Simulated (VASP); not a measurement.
Write the native input for VASP 6.6.1 that does the following.

```yaml
Task: single point
Functional: PBEsol
Potentials_or_basis: VASP PAW PBE potentials, release 64 (Sc_sv, Cu)
Cutoff: 520 eV
k_mesh: 9 × 9 × 1
Occupations: gaussian, width 0.1 eV
Spin: no spin polarisation
Dipole_correction: yes
Further_INCAR_settings: ALGO = Fast; EDIFF = 1e-07; NBANDS = 30
```

The structure of Sc3Cu lies in POSCAR:

```
Sc3Cu
1.0
    3.2186815774      0.0000000000      0.0000000000
   -1.6093407887      2.7874600127      0.0000000000
    0.0000000000      0.0000000000     24.2560850061
Sc Cu
3 1
Direct
    0.6666666667      0.3333333333      0.3504275318
    0.3333333333      0.6666666666      0.4557152572
    0.0000000000      0.0000000000      0.5608268077
    0.0000000000      0.5000000000      0.6927625664
```

The input as run:

INCAR

```
SYSTEM = Sc3Cu
ALGO = Fast
DIPOL = 0.5 0.5 0.515
EDIFF = 1E-7
ENCUT = 520
GGA = PS
IDIPOL = 3
ISIF = 2
ISMEAR = 0
LASPH = .TRUE.
LCHARG = .FALSE.
LDIPOL = .TRUE.
LREAL = .FALSE.
LWAVE = .FALSE.
NBANDS = 30
NELM = 100
PREC = Accurate
SIGMA = 0.1
```

KPOINTS

```
k-points
0
G
  9 9 1
  0 0 0
```

Potentials or basis: VASP PAW PBE potentials, release 64 (Sc_sv, Cu).

Command:

```console
$ cat potpaw_PBE.64/Sc_sv/POTCAR potpaw_PBE.64/Cu/POTCAR > POTCAR
$ mpirun -np 1 vasp_std > vasp.out
```

It gave:

```
Largest force          : 0.926 eV/Å
Band gap on the k mesh : none (metal or under the smearing width)
```

Caveat: the PAW data sets were made with another functional, which shifts forces and pressure a little.

Run time: 6.6 min on 1 thread of AMD EPYC 9R14 (Zen 4), with other jobs on the host, peak memory 0.37 GiB.
